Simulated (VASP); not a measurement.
# What goes wrong when YSi2Ir2 is relaxed with a bad input

Aim: see how common mistakes in a VASP relaxation show up, on YSi2Ir2. The starting structure is a computed structure from the Materials Project. The first relaxation on each setting starts from this cell expanded by 3 % in volume.

Main program and level: VASP 6.6.1; Kohn-Sham DFT with plane waves and PAW; PBEsol.

### Step 1. Starting point

It takes space group I4/mmm (No. 139, tetragonal). The conventional cell has a = 4.068 Å, b = 4.068 Å, c = 9.926 Å, α = 90.00°, β = 90.00°, γ = 90.00°. Ir has 4 Si at 2.40 Å and 4 Ir at 2.88 Å and 4 Y at 3.21 Å nearest. Nearest to Y lie 10 Si at 3.12 to 3.75 Å and 8 Ir at 3.21 Å. Si has 4 Ir at 2.40 Å and 1 Si at 2.42 Å and 5 Y at 3.12 to 3.75 Å nearest. Farther neighbours are not listed.

As a file:

```cif
data_structure
_symmetry_space_group_name_H-M 'I4/mmm'
_symmetry_Int_Tables_number 139
_cell_length_a 4.0681
_cell_length_b 4.0681
_cell_length_c 9.9257
_cell_angle_alpha 90.000
_cell_angle_beta 90.000
_cell_angle_gamma 90.000
_cell_volume 164.27
loop_
_atom_site_label
_atom_site_type_symbol
_atom_site_symmetry_multiplicity
_atom_site_Wyckoff_symbol
_atom_site_fract_x
_atom_site_fract_y
_atom_site_fract_z
_atom_site_occupancy
Ir1 Ir 4 d 0.50000 0.00000 0.25000 1
Y1 Y 2 a 0.00000 0.00000 0.00000 1
Si1 Si 4 e 0.00000 0.00000 0.37801 1
```

### Step 2. Reference relaxation

This run starts from the cell of an earlier relaxation, which isn't shown; the restart sets up the plane waves anew.

INCAR

```
SYSTEM = YSi2Ir2
PREC = Accurate
ENCUT = 450
EDIFF = 1E-06
NELM = 100
ISMEAR = 1
SIGMA = 0.15
LREAL = .FALSE.
ALGO = Normal
GGA = PS
NBANDS = 24
LASPH = .TRUE.
LORBIT = 11
LWAVE = .FALSE.
LCHARG = .FALSE.
KPAR = 8
IBRION = 2
NSW = 50
ISIF = 3
EDIFFG = -0.006
```

POSCAR

```
YSi2Ir2
1.0
   -2.0215608139      2.0215608139      4.9479929817
    2.0215608139     -2.0215608139      4.9479929817
    2.0215608139      2.0215608139     -4.9479929817
Ir Y Si
2 1 2
Direct
    0.2500000000      0.7500000000      0.5000000000
    0.7500000000      0.2500000000      0.5000000000
    0.0000000000      0.0000000000      0.0000000000
    0.3788220292      0.3788220292      0.0000000000
    0.6211779708      0.6211779708      0.0000000000
```

KPOINTS

```
Automatic mesh
0
Gamma
10 10 10
0 0 0
```

PAW data sets: Ir, Y_sv and Si (PBE family, release 64).

The run is started by

```
$ mpirun -np 8 vasp_std
```

The log of the run:

```text
[banner, memory and clock lines left out]
running    8 mpi-ranks, on    1 nodes
 distrk:  each k-point on    1 cores,    8 groups
 distr:  one band on    1 cores,    1 groups

 POSCAR found type information on POSCAR IrY Si
 POSCAR found :  3 types and       5 ions
|                                                                             |
|           W    W    AA    RRRRR   N    N  II  N    N   GGGG   !!!           |
|           W    W   A  A   R    R  NN   N  II  NN   N  G    G  !!!           |
|           W    W  A    A  R    R  N N  N  II  N N  N  G       !!!           |
|           W WW W  AAAAAA  RRRRR   N  N N  II  N  N N  G  GGG   !            |
|           WW  WW  A    A  R   R   N   NN  II  N   NN  G    G                |
|           W    W  A    A  R    R  N    N  II  N    N   GGGG   !!!           |
|                                                                             |
|     For optimal performance we recommend to set                             |
|       NCORE = 2 up to number-of-cores-per-socket                            |
|     NCORE specifies how many cores store one orbital (NPAR=cpu/NCORE).      |
|     This setting can greatly improve the performance of VASP for DFT.       |
|     The default, NCORE=1 might be grossly inefficient on modern             |
|     multi-core architectures or massively parallel machines. Do your        |
|     Unfortunately you need to use the default for GW and RPA                |
|     calculations (for HF NCORE is supported but not extensively tested      |
|     yet).                                                                   |
|                                                                             |

|                                                                             |
|               ----> ADVICE to this user running VASP <----                  |
|                                                                             |
|     You enforced a specific xc type in the INCAR file but a different       |
|     [... a line on the potential file left out ...]
|     I HOPE YOU KNOW WHAT YOU ARE DOING!                                     |
|                                                                             |

 LDA part: xc-table for (Slater+PW92), standard interpolation
 POSCAR, INCAR and KPOINTS ok, starting setup
 FFT: planning ... GRIDC
 FFT: planning ... GRID_SOFT
 FFT: planning ... GRID
 WAVECAR not read
 entering main loop
       N       E                     dE             d eps       ncg     rms          rms(c)
DAV:   1     0.238124905161E+03    0.23812E+03   -0.15389E+04  4896   0.131E+03
DAV:   2    -0.262891746020E+02   -0.26441E+03   -0.25285E+03  4912   0.369E+02
DAV:   3    -0.453202743540E+02   -0.19031E+02   -0.18660E+02  7104   0.829E+01
DAV:   4    -0.460276680495E+02   -0.70739E+00   -0.70586E+00  7664   0.173E+01
DAV:   5    -0.460414813635E+02   -0.13813E-01   -0.13809E-01  7016   0.193E+00    0.383E+01
DAV:   6    -0.440426544257E+02    0.19988E+01   -0.86029E+00  8040   0.244E+01    0.194E+01
DAV:   7    -0.437249880499E+02    0.31767E+00   -0.22527E+00  7872   0.104E+01    0.125E+01
DAV:   8    -0.436370114865E+02    0.87977E-01   -0.61441E-01  7704   0.683E+00    0.258E+00
DAV:   9    -0.436262785372E+02    0.10733E-01   -0.66522E-02  6480   0.172E+00    0.523E-01
DAV:  10    -0.436260511406E+02    0.22740E-03   -0.63719E-03  7280   0.642E-01    0.181E-01
DAV:  11    -0.436260038891E+02    0.47252E-04   -0.52084E-04  7464   0.170E-01    0.989E-02
DAV:  12    -0.436260025114E+02    0.13777E-05   -0.49391E-05  6976   0.594E-02    0.187E-02
DAV:  13    -0.436260017560E+02    0.75544E-06   -0.58725E-06  6656   0.172E-02
   1 F= -.43626002E+02 E0= -.43625135E+02  d E =-.436260E+02
 curvature:   0.00 expect dE= 0.000E+00 dE for cont linesearch  0.000E+00
 trial: gam= 0.00000 g(F)=  0.133E-06 g(S)=  0.723E-09 ort = 0.000E+00 (trialstep = 0.100E+01)
 search vector abs. value=  0.134E-06
 reached required accuracy - stopping structural energy minimisation
```

The job ended after 17 s (8 MPI ranks of Intel Xeon 6975P-C (Granite Rapids), shared host; peak memory 3.1 GiB; 2.2 min of CPU time).

Lines that name or quote the potential files are left out of all logs, and their timing lines are given in words.

Parts of OUTCAR (step 2):

```text
ion  position               nearest neighbor table
   1  0.250  0.750  0.500-   4 2.39   5 2.39   4 2.39   5 2.39   2 2.86   2 2.86   2 2.86   2 2.86
                             3 3.19   3 3.19   3 3.19   3 3.19
   2  0.750  0.250  0.500-   4 2.39   5 2.39   4 2.39   5 2.39   1 2.86   1 2.86   1 2.86   1 2.86
                             3 3.19   3 3.19   3 3.19   3 3.19
   3  0.000  0.000  0.000-   5 3.10   4 3.10   5 3.10   4 3.10   5 3.10   4 3.10   4 3.10   5 3.10
                             1 3.19   2 3.19   2 3.19   1 3.19   2 3.19   1 3.19   1 3.19   2 3.19
   4  0.379  0.379  0.000-   1 2.39   2 2.39   1 2.39   2 2.39   5 2.40   3 3.10   3 3.10   3 3.10
                             3 3.10   3 3.75
   5  0.621  0.621  0.000-   1 2.39   2 2.39   1 2.39   2 2.39   4 2.40   3 3.10   3 3.10   3 3.10
                             3 3.10   3 3.75

  LATTYP: Found a body centered tetragonal cell.
 ALAT       =     4.0431216278
 C/A-ratio  =     2.4476102562

 Subroutine GETGRP returns: Found 16 space group operations
 (whereof 16 operations were pure point group operations)

The static configuration has the point symmetry D_4h.

 Found    102 irreducible k-points:

   k-points           NKPTS =    102   k-points in BZ     NKDIM =    102   number of bands    NBANDS=     24

   dimension x,y,z NGX =    40 NGY =   40 NGZ =   40
   dimension x,y,z NGXF=    80 NGYF=   80 NGZF=   80

   ENCUT  =  450.0 eV  33.07 Ry    5.75 a.u.   9.88  9.88  9.88*2*pi/ulx,y,z

   NELECT =      37.0000    total number of electrons

 k-points in reciprocal lattice and weights: Automatic mesh
   0.00000000  0.00000000  0.00000000       0.001
   0.10000000  0.00000000 -0.00000000       0.008
   0.20000000  0.00000000 -0.00000000       0.008
   0.30000000  0.00000000 -0.00000000       0.008
   0.40000000 -0.00000000  0.00000000       0.008
   0.50000000  0.00000000  0.00000000       0.004
   0.10000000  0.10000000 -0.00000000       0.008
   0.20000000  0.10000000  0.00000000       0.016
   0.30000000  0.10000000 -0.00000000       0.016
[...]
-0.40000000 -0.40000000  0.40000000       0.002
   0.50000000  0.50000000  0.50000000       0.001

 average (electrostatic) potential at core
       1 -50.0608       2 -50.0608       3 -31.8911       4 -80.8062       5 -80.8062

 E-fermi :   8.3726

 k-point     1 :       0.0000    0.0000    0.0000
  band No.  band energies     occupation
    ...
     15       6.2248      2.00000
     16       7.2333      2.00000
     17       7.2333      2.00000
     18       7.2868      2.00000
     19       7.7057      2.00000
     20       9.0909     -0.00000
     21      10.6915     -0.00000
     22      10.6915     -0.00000
     23      11.0051     -0.00000
     24      12.0239      0.00000

 k-point     2 :       0.1000    0.0000   -0.0000
  band No.  band energies     occupation
    ...
     15       6.3003      2.00000
     16       7.0472      2.00000
     17       7.1569      2.00000
     18       7.1709      2.00000
     19       7.7311      2.00000
     20       9.1945     -0.00000
     21      10.0070     -0.00000
     22      10.4854     -0.00000
     23      11.8819      0.00000
     24      12.3038      0.00000

 k-point     3 :       0.2000    0.0000   -0.0000
  band No.  band energies     occupation
    ...
     15       6.4874      2.00000
     16       6.5958      2.00000
     17       6.7708      2.00000
     18       7.0210      2.00000
     19       7.8651      2.00002
     20       9.1009     -0.00000
     21       9.7911     -0.00000
     22      10.3787     -0.00000
     23      12.6555      0.00000
     24      13.0047      0.00000

  Total        0.0000949      0.0000949      0.0002385      0.0000000      0.0000000      0.0000000
  in kB        0.0018804      0.0018804      0.0047251      0.0000000      0.0000000      0.0000000
  external PRESSURE =       0.0028287 kB  Pullay stress =       0.0000000 kB

  energy-cutoff  :      450.00
  volume of cell :       80.88
      direct lattice vectors                 reciprocal lattice vectors
    -2.021560814  2.021560814  4.947992982     0.000000000  0.247333643  0.101051073
     2.021560814 -2.021560814  4.947992982     0.247333643  0.000000000  0.101051073
     2.021560814  2.021560814 -4.947992982     0.247333643  0.247333643  0.000000000

 POSITION                                       TOTAL-FORCE (eV/Angst)
 -----------------------------------------------------------------------------------
      2.02156      0.00000      2.47400        -0.000000     -0.000000      0.000000
      0.00000      2.02156      2.47400        -0.000000     -0.000000      0.000000
      0.00000      0.00000      0.00000        -0.000000     -0.000000      0.000000
      0.00000      0.00000      3.74882        -0.000000     -0.000000      0.001174
      0.00000      0.00000      6.14717         0.000000      0.000000     -0.001174
 -----------------------------------------------------------------------------------
    total drift:                                0.000000     -0.000000     -0.000000

  FREE ENERGIE OF THE ION-ELECTRON SYSTEM (eV)
  ---------------------------------------------------
  free  energy   TOTEN  =       -43.6260017560 eV

  energy  without entropy=      -43.6234015354  energy(sigma->0) =      -43.62513502

 reached required accuracy - stopping structural energy minimisation

 total charge
# of ion       s       p       d       f       tot
--------------------------------------------------
    1        0.673   0.740   7.217   0.000   8.630
    2        0.673   0.740   7.217   0.000   8.630
    3        2.170   6.369   1.014   0.049   9.602
    4        0.732   0.932   0.000   0.000   1.665
    5        0.732   0.932   0.000   0.000   1.665
--------------------------------------------------
tot          4.980   9.714  15.448   0.049  30.191

[... 3 further parts left out ...]
```

This run has no spin polarisation. Its electron count is odd, so without a moment it is a metal by construction. The PAW data sets were made with PBE, which is usual practice but a small mismatch for other functionals. The run keeps the 16 symmetry operations of its start, so it cannot find a distortion of lower symmetry.

The reference relaxation ends at 16.177 Å³ an atom.

### Step 3. Relaxation with a cutoff far too low

A slip made on purpose: a cutoff far too low. Against step 2 the input has PREC = Normal and ENCUT = 130 (also changed: NELM).

INCAR, as its differences from that of step 2:

```diff
@@ -1,6 +1,6 @@
 SYSTEM = YSi2Ir2
-PREC = Accurate
-ENCUT = 450
+PREC = Normal
+ENCUT = 130
 EDIFF = 1E-06
-NELM = 100
+NELM = 60
 ISMEAR = 1
```

POSCAR

```
YSi2Ir2
1.0
   -2.0542043477      2.0542043477      5.0120035472
    2.0542043477     -2.0542043477      5.0120035472
    2.0542043477      2.0542043477     -5.0120035472
Ir Y Si
2 1 2
Direct
    0.2500000000      0.7500000000      0.5000000000
    0.7500000000      0.2500000000      0.5000000000
    0.0000000000      0.0000000000      0.0000000000
    0.3780129400      0.3780129400      0.0000000000
    0.6219870600      0.6219870600      0.0000000000
```

KPOINTS is that of step 2.

The run is started by

```
$ mpirun -np 8 vasp_std
```

The log of the run:

```text
[banner, memory and clock lines left out]
running    8 mpi-ranks, on    1 nodes
[...]
[... a notice as in an earlier step ...]

 [... a notice as in an earlier step ...]

 LDA part: xc-table for (Slater+PW92), standard interpolation
 POSCAR, INCAR and KPOINTS ok, starting setup
[...]
entering main loop
       N       E                     dE             d eps       ncg     rms          rms(c)
DAV:   1     0.427464915919E+02    0.42746E+02   -0.71991E+03  5208   0.482E+02
DAV:   2    -0.427052300428E+02   -0.85452E+02   -0.83026E+02  6104   0.144E+02
DAV:   3    -0.452650189234E+02   -0.25598E+01   -0.25414E+01  7040   0.230E+01
DAV:   4    -0.453040799804E+02   -0.39061E-01   -0.39053E-01  6136   0.269E+00
[...]
DAV:  12    -0.391637447626E+02    0.26858E-04   -0.12521E-04  6280   0.539E-02    0.198E-02
DAV:  13    -0.391637450696E+02   -0.30694E-06   -0.20043E-05  6040   0.192E-02    0.830E-03
DAV:  14    -0.391637448881E+02    0.18151E-06   -0.18415E-06  4992   0.575E-03
[...]
|     E        R   R    R   R    O     O  R   R                               |
|     E        R    R   R    R   O     O  R    R      ###     ###     ###     |
|     EEEEEEE  R     R  R     R  OOOOOOO  R     R     ###     ###     ###     |
|                                                                             |
|     Orbital orthonormalization failed in the inversion of matrix            |
|     LAPACK: Routine ZPOTRF failed! kpoint: 9 spin: 1                        |
|                                                                             |
|     Possible solutions for this issue are:                                  |
|     - Please check whether the atoms are too close to each other.           |
|     - Decreasing POTIM might help during relaxations or MDs.                |
|     - Deleting CHGCAR or WAVECAR if incompatible with the structure.        |
|     - Try calculating without symmetrizing (ISYM = 0 or ISYM = -1).         |
|     - As last resort: using a different PAW for some of the atoms.          |
|                                                                             |
|       ---->  I REFUSE TO CONTINUE WITH THIS SICK JOB ... BYE!!! <----       |
|                                                                             |

1
1
1
1
1
1
1
1
```

Run time: 8.2 s. Hardware: 8 MPI ranks.

VASP stopped with this message: “Orbital orthonormalization failed in the inversion of matrix LAPACK: Routine ZPOTRF failed! kpoint: 9 spin: 1”.

### Step 4. Relaxation with too few electronic steps

A slip made on purpose: too few electronic steps. Against step 2 the input has NELM = 4 (also changed: NSW).

INCAR, as its differences from that of step 3:

```diff
@@ -1,6 +1,6 @@
 SYSTEM = YSi2Ir2
-PREC = Normal
-ENCUT = 130
+PREC = Accurate
+ENCUT = 450
 EDIFF = 1E-06
-NELM = 60
+NELM = 4
 ISMEAR = 1
@@ -17,3 +17,3 @@
 IBRION = 2
-NSW = 50
+NSW = 30
 ISIF = 3
```

POSCAR is that of step 3.

KPOINTS is that of step 3.

The run is started by

```
$ mpirun -np 8 vasp_std
```

The log of the run:

```text
[... set-up lines as in an earlier step ...]
 entering main loop
       N       E                     dE             d eps       ncg     rms          rms(c)
DAV:   1     0.234493271619E+03    0.23449E+03   -0.15319E+04  4896   0.130E+03
DAV:   2    -0.255934717967E+02   -0.26009E+03   -0.24844E+03  4928   0.364E+02
DAV:   3    -0.451348639617E+02   -0.19541E+02   -0.19100E+02  7048   0.825E+01
DAV:   4    -0.459171133673E+02   -0.78225E+00   -0.78046E+00  7776   0.182E+01
 -----------------------------------------------------------------------------
|                                                                             |
|           W    W    AA    RRRRR   N    N  II  N    N   GGGG   !!!           |
|           W    W   A  A   R    R  NN   N  II  NN   N  G    G  !!!           |
|           W    W  A    A  R    R  N N  N  II  N N  N  G       !!!           |
|           W WW W  AAAAAA  RRRRR   N  N N  II  N  N N  G  GGG   !            |
|           WW  WW  A    A  R   R   N   NN  II  N   NN  G    G                |
|           W    W  A    A  R    R  N    N  II  N    N   GGGG   !!!           |
[...]
1 F= -.45917113E+02 E0= -.45915814E+02  d E =-.459171E+02
[...]
|     The electronic self-consistency was not achieved in the given           |
[... from here on, the cycles between the ionic steps are left out ...]
   2 F= 0.20416408E+03 E0= 0.20416468E+03  d E =0.250081E+03
[...]
|     The electronic self-consistency was not achieved in the given           |
   3 F= -.31492285E+02 E0= -.31492400E+02  d E =0.144248E+02
   4 F= -.43681438E+02 E0= -.43680599E+02  d E =0.223568E+01
   5 F= -.43624831E+02 E0= -.43624075E+02  d E =0.229228E+01
   6 F= -.43625399E+02 E0= -.43624651E+02  d E =0.229171E+01
   7 F= -.43625999E+02 E0= -.43625250E+02  d E =0.229111E+01
   8 F= -.43626055E+02 E0= -.43625305E+02  d E =0.229106E+01
   9 F= -.43627334E+02 E0= -.43626476E+02  d E =-.127859E-02
  10 F= -.43627333E+02 E0= -.43626459E+02  d E =-.127772E-02
  11 F= -.43627338E+02 E0= -.43626470E+02  d E =-.128324E-02
  12 F= -.43627339E+02 E0= -.43626474E+02  d E =-.128401E-02
  13 F= -.43627338E+02 E0= -.43626476E+02  d E =-.128298E-02
  14 F= -.43627338E+02 E0= -.43626474E+02  d E =0.503055E-07
  15 F= -.43627342E+02 E0= -.43626479E+02  d E =-.454016E-05
[...]
reached required accuracy - stopping structural energy minimisation
```

Elapsed: 1.8 min, on 8 MPI ranks; peak memory 3.7 GiB.

From OUTCAR (step 4):

```text
  Total       -0.0151573     -0.0151573     -0.0002212      0.0000000     -0.0000000      0.0000000
  in kB       -0.3001968     -0.3001968     -0.0043815      0.0000000     -0.0000000      0.0000000
  external PRESSURE =      -0.2015917 kB  Pullay stress =       0.0000000 kB

 POSITION                                       TOTAL-FORCE (eV/Angst)
 -----------------------------------------------------------------------------------
      2.02175      0.00000      2.47390        -0.000000     -0.000000     -0.000000
      0.00000      2.02175      2.47390        -0.000000     -0.000000      0.000000
      0.00000      0.00000     -0.00000        -0.000000     -0.000000     -0.000000
      0.00000      0.00000      3.74851         0.000000      0.000000      0.003675
      0.00000      0.00000      6.14711         0.000000      0.000000     -0.003675
 -----------------------------------------------------------------------------------
    total drift:                                0.000000     -0.000000     -0.000000

  FREE ENERGIE OF THE ION-ELECTRON SYSTEM (eV)
  ---------------------------------------------------
  free  energy   TOTEN  =       -43.6273424489 eV

  energy  without entropy=      -43.6247514467  energy(sigma->0) =      -43.62647878

[... 2 parts as in an earlier step ...]

[... 2 further parts left out ...]
[key lines of the parts left out:]
E-fermi :   8.3715
```

Logs of long relaxations may skip ionic steps without a mark.

With too few electronic steps the cell ends at 16.179 Å³ an atom, +0.01 % from the reference.

[end of part 1 of 2]

[Lines on the potential files, build, host, timing and source positions are cut from VASP's logs without a mark.]

[Logs are printed without paths, hosts, clocks, repeated set-up lines and the standing remarks that a program may print on its own settings, such as how far it seeks lower states.]

[Hosts, paths, dates, database ids (printed as entryN), source tags and the programs' standing remarks are cut or masked in the printed files.]
